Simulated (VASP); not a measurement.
# CsIrO3 (Pm-3m) in VASP: notebook

CsIrO3 is run at these levels: PBEsol; tasks: single point.

Program: VASP 6.6.1. These are calculated values, not measurements. Logs are shortened: lines on timing, memory, paths and dates and some standing lists are left out, and cuts for length are marked.

**1. The cell of the first run**

It takes space group Pm-3m (No. 221, cubic). Conventional cell: a = 4.094 Å, b = 4.094 Å, c = 4.094 Å, α = 90.00°, β = 90.00°, γ = 90.00°. Cs (site symmetry m-3m) has 12 O at 2.89 Å and 8 Ir at 3.55 Å within 3.8 Å. Ir (site symmetry m-3m) has 6 O at 2.05 Å within 2.7 Å. Within 2.7 Å of O (site symmetry 4/mmm) lie 2 Ir at 2.05 Å.

**2. Single point, PBEsol**

File INCAR:

```
PREC = Accurate
ENCUT = 520
EDIFF = 1E-6
ISMEAR = 0
SIGMA = 0.1
LREAL = F
LASPH = T
NELM = 100
ALGO = Normal
ISIF = 2
LWAVE = F
LCHARG = T
GGA = PS
LELF = T
LVHAR = T
NBANDS = 26
```

File KPOINTS:

```
Automatic mesh
0
Gamma
  6 6 6
```

File POSCAR:

```
CsIrO3
1.0
    4.0936770000      0.0000000000      0.0000000000
    0.0000000000      4.0936770000      0.0000000000
    0.0000000000      0.0000000000      4.0936770000
Cs Ir O
1 1 3
Direct
    0.0000000000      0.0000000000      0.0000000000
    0.5000000000      0.5000000000      0.5000000000
    0.5000000000      0.5000000000      0.0000000000
    0.5000000000      0.0000000000      0.5000000000
    0.0000000000      0.5000000000      0.5000000000
```

Potentials or basis: VASP PAW PBE potentials, release 64 (Cs_sv, Ir, O).

The run is started by

```bash
$ cat potpaw_PBE.64/Cs_sv/POTCAR potpaw_PBE.64/Ir/POTCAR potpaw_PBE.64/O/POTCAR > POTCAR
$ mpirun -np 1 vasp_std > vasp.out
```

OUTCAR:

```text
PREC = Accurate
   ENCUT = 520
   EDIFF = 1E-6
   ISMEAR = 0
   LREAL = F
   LASPH = T
   NELM = 100
   ISIF = 2
   GGA = PS

 ion  position               nearest neighbor table
   1  0.000  0.000  0.000-
   2  0.500  0.500  0.500-   3 2.05   4 2.05   5 2.05   3 2.05   4 2.05   5 2.05
   3  0.500  0.500  0.000-   2 2.05   2 2.05
   4  0.500  0.000  0.500-   2 2.05   2 2.05
   5  0.000  0.500  0.500-   2 2.05   2 2.05

  LATTYP: Found a simple cubic cell.
 ALAT       =     4.0936770000

  Lattice vectors:

 A1 = (   4.0936770000,   0.0000000000,   0.0000000000)
 A2 = (   0.0000000000,   4.0936770000,   0.0000000000)
 A3 = (   0.0000000000,   0.0000000000,   4.0936770000)

Analysis of symmetry for initial positions (statically):
=====================================================================
 Subroutine PRICEL returns:
 Original cell was already a primitive cell.

 Routine SETGRP: Setting up the symmetry group for a
 simple cubic supercell.

 Subroutine GETGRP returns: Found 48 space group operations
 (whereof 48 operations were pure point group operations)
 out of a pool of 48 trial point group operations.

The static configuration has the point symmetry O_h .

Analysis of symmetry for dynamics (positions and initial velocities):
=====================================================================
 Subroutine PRICEL returns:
 Original cell was already a primitive cell.

 Routine SETGRP: Setting up the symmetry group for a
 simple cubic supercell.

 Subroutine GETGRP returns: Found 48 space group operations
 (whereof 48 operations were pure point group operations)
 out of a pool of 48 trial point group operations.

The dynamic configuration has the point symmetry O_h .

 Subroutine INISYM returns: Found 48 space group operations
 (whereof 48 operations are pure point group operations),
 and found     1 'primitive' translations

----------------------------------------------------------------------------------------

                                     Primitive cell

  volume of cell :      68.6026

  direct lattice vectors                    reciprocal lattice vectors
[... 83 lines left out ...]
   LNONCOLLINEAR =      F non collinear calculations
   LSORBIT =      F    spin-orbit coupling
   LASPH  =      T    aspherical Exc in radial PAW
   ENCUT  =  520.0 eV  38.22 Ry    6.18 a.u.   7.61  7.61  7.61*2*pi/ulx,y,z
   NELM   =    100;   NELMIN=  2; NELMDL= -5     # of ELM steps
   EDIFF  = 0.1E-05   stopping-criterion for ELM
   LREAL  =      F    real-space projection
   EDIFFG = 0.1E-04   stopping-criterion for IOM
   NSW    =      0    number of steps for IOM
   IBRION =     -1    ionic relax: 0-MD 1-quasi-New 2-CG
   NFREE  =      0    steps in history (QN), initial steepest desc. (CG)
   ISIF   =      2    stress and relaxation
   ISYM   =      2    0-nonsym 1-usesym 2-fastsym
   POTIM  = 0.5000    time-step for ionic-motion
   TEBEG  =    0.0;   TEEND  =   0.0 temperature during run
   PSTRESS=    0.0 pullay stress
   NELECT =      36.0000    total number of electrons
   NUPDOWN=      -1.0000    fix difference up-down
   EMIN   =  10.00;   EMAX   =-10.00  energy-range for DOS
   EFERMI =   0.00;   METHOD = LEGACY
   ISMEAR =     0;   SIGMA  =   0.10  broadening in eV -4-tet -1-fermi 0-gaus
   EFERMI_NEDOS =   21; number of points for ismear=-14 and -15
   IALGO  =     38    algorithm
   IMIX   =      4    mixing-type and parameters
     AMIX     =   0.40;   BMIX     =  1.00
     AMIX_MAG =   1.60;   BMIX_MAG =  1.00
  volume/ion in A,a.u.               =      13.72        92.59
  Fermi-wavevector in a.u.,A,eV,Ry     =   1.320471  2.495328 23.723700  1.743643
  Thomas-Fermi vector in A             =   2.450294
   LORBIT       =      0    0 simple, 1 ext, 2 COOP (PROOUT), +10 PAW based schemes
   GGA     = PS    functional components
   LHFCALC =     F    Hartree Fock is set to
   AEXX    =    0.0000 exact exchange contribution
   IVDW    =     0    specifies the selected vdW correction
   LEPSILON=     F    determine dielectric tensor
   LRPA    =     F    only Hartree local field effects (RPA)
 non-spin polarized calculation
 Gauss-broadening in eV      SIGMA  =   0.10
  energy-cutoff  :      520.00
  volume of cell :       68.60
 maximum number of plane-waves:      1865
   NGX = 15   NGY = 15   NGZ = 15

 number of electron      35.9999982 magnetization

 Free energy of the ion-electron system (eV)
  ---------------------------------------------------
  ext. energy  EPLUGINS =         0.00000000
  ---------------------------------------------------
  free energy    TOTEN  =       -30.00161130 eV

  energy without entropy =      -29.97034065  energy(sigma->0) =      -29.98597597

 E-fermi :   3.8075     XC(G=0): -11.6031

 val. band max:        3.7796558510   @ k =   0.5000   0.5000   0.0000
 cond. band min:       3.8099120392   @ k =   0.5000   0.3333   0.0000
 fundamental gap:      0.0302561882
 Fermi energy:         3.8075299850

 k-point     1 :       0.0000    0.0000    0.0000
  band No.  band energies     occupation
      1     -16.3023      2.00000
      2     -14.0180      2.00000
      3     -14.0180      2.00000
      4     -13.7475      2.00000
      5      -3.0171      2.00000
      6      -3.0171      2.00000
[... 569 lines left out ...]
     25      15.1026      0.00000
     26      16.0236      0.00000

------------------------ aborting loop because EDIFF is reached ----------------------------------------

  FORCE on cell =-STRESS in cart. coord.  units (eV):
  Direction    XX          YY          ZZ          XY          YZ          ZX
  --------------------------------------------------------------------------------------
  -------------------------------------------------------------------------------------
  Total       -3.1083028     -3.1083028     -3.1083028      0.0000000     -0.0000000      0.0000000
  in kB      -72.5927388    -72.5927388    -72.5927388      0.0000000     -0.0000000      0.0000000
  external PRESSURE =     -72.5927388 kB  Pullay stress =       0.0000000 kB

 VOLUME and BASIS-vectors are now :
 -----------------------------------------------------------------------------
  energy-cutoff  :      520.00
  volume of cell :       68.60
      direct lattice vectors                 reciprocal lattice vectors
     4.093677000  0.000000000  0.000000000     0.244279165  0.000000000  0.000000000
     0.000000000  4.093677000  0.000000000     0.000000000  0.244279165  0.000000000
     0.000000000  0.000000000  4.093677000     0.000000000  0.000000000  0.244279165

 POSITION                                       TOTAL-FORCE (eV/Angst)
 -----------------------------------------------------------------------------------
      0.00000      0.00000      0.00000         0.000000      0.000000      0.000000
      2.04684      2.04684      2.04684         0.000000      0.000000      0.000000
      2.04684      2.04684      0.00000         0.000000      0.000000      0.000000
      2.04684      0.00000      2.04684         0.000000      0.000000      0.000000
      0.00000      2.04684      2.04684         0.000000      0.000000      0.000000
 -----------------------------------------------------------------------------------
    total drift:                                0.000000      0.000000     -0.000000

  FREE ENERGIE OF THE ION-ELECTRON SYSTEM (eV)
  ---------------------------------------------------
  free  energy   TOTEN  =       -30.0016112952 eV

  energy  without entropy=      -29.9703406531  energy(sigma->0) =      -29.98597597
```

OSZICAR:

```text
N       E                     dE             d eps       ncg     rms          rms(c)
DAV:   1     0.283583178683E+03    0.28358E+03   -0.18552E+04  1040   0.135E+03
DAV:   2    -0.139230859620E+02   -0.29751E+03   -0.28169E+03  1118   0.318E+02
DAV:   3    -0.386130586105E+02   -0.24690E+02   -0.24058E+02  1374   0.970E+01
DAV:   4    -0.391146002591E+02   -0.50154E+00   -0.50039E+00  1196   0.147E+01
DAV:   5    -0.391253792562E+02   -0.10779E-01   -0.10767E-01  1300   0.200E+00    0.310E+01
DAV:   6    -0.328935920103E+02    0.62318E+01   -0.34991E+01  1474   0.589E+01    0.297E+01
DAV:   7    -0.302505324271E+02    0.26431E+01   -0.99854E+00  1486   0.389E+01    0.671E+00
DAV:   8    -0.300235489971E+02    0.22698E+00   -0.10907E+00  1486   0.109E+01    0.399E+00
DAV:   9    -0.300048000463E+02    0.18749E-01   -0.49216E-02  1352   0.216E+00    0.135E+00
DAV:  10    -0.300023257256E+02    0.24743E-02   -0.41987E-03  1276   0.597E-01    0.216E-01
DAV:  11    -0.300016617528E+02    0.66397E-03   -0.27539E-03  1450   0.632E-01    0.155E-01
DAV:  12    -0.300016169225E+02    0.44830E-04   -0.16868E-04  1292   0.138E-01    0.731E-02
DAV:  13    -0.300016115880E+02    0.53345E-05   -0.52183E-05  1488   0.747E-02    0.719E-03
DAV:  14    -0.300016112952E+02    0.29286E-06   -0.71627E-06  1218   0.181E-02
   1 F= -.30001611E+02 E0= -.29985976E+02  d E =-.312706E-01
```

stdout:

```text
POSCAR found type information on POSCAR CsIrO
 POSCAR found :  3 types and       5 ions
 scaLAPACK will be used
 -----------------------------------------------------------------------------
|                                                                             |
|                                                                             |
|     You enforced a specific xc type in the INCAR file but a different       |
|     I HOPE YOU KNOW WHAT YOU ARE DOING!                                     |
|                                                                             |
 -----------------------------------------------------------------------------

 LDA part: xc-table for (Slater+PW92), standard interpolation
 POSCAR, INCAR and KPOINTS ok, starting setup
 FFT: planning ... GRIDC
 FFT: planning ... GRID_SOFT
 FFT: planning ... GRID
 WAVECAR not read
 entering main loop
```

Wall time 67 s (1 thread of Intel Xeon 8259CL, shared host); peak memory 0.19 GiB.

What came out:

| Property | Result |
| --- | --- |
| Free energy | -30.0016 eV |
| Pressure | -7.3 GPa |
| Band gap on the k mesh | zero (bands 18 and 19 overlap by 2.19 eV) |

Caveat: the cell stands under tension; the PAW data sets were made with another functional, which shifts forces and pressure a little; spin-orbit coupling is left out, which moves the levels of the heavy elements.

(Part 1 of 2 ends here.)
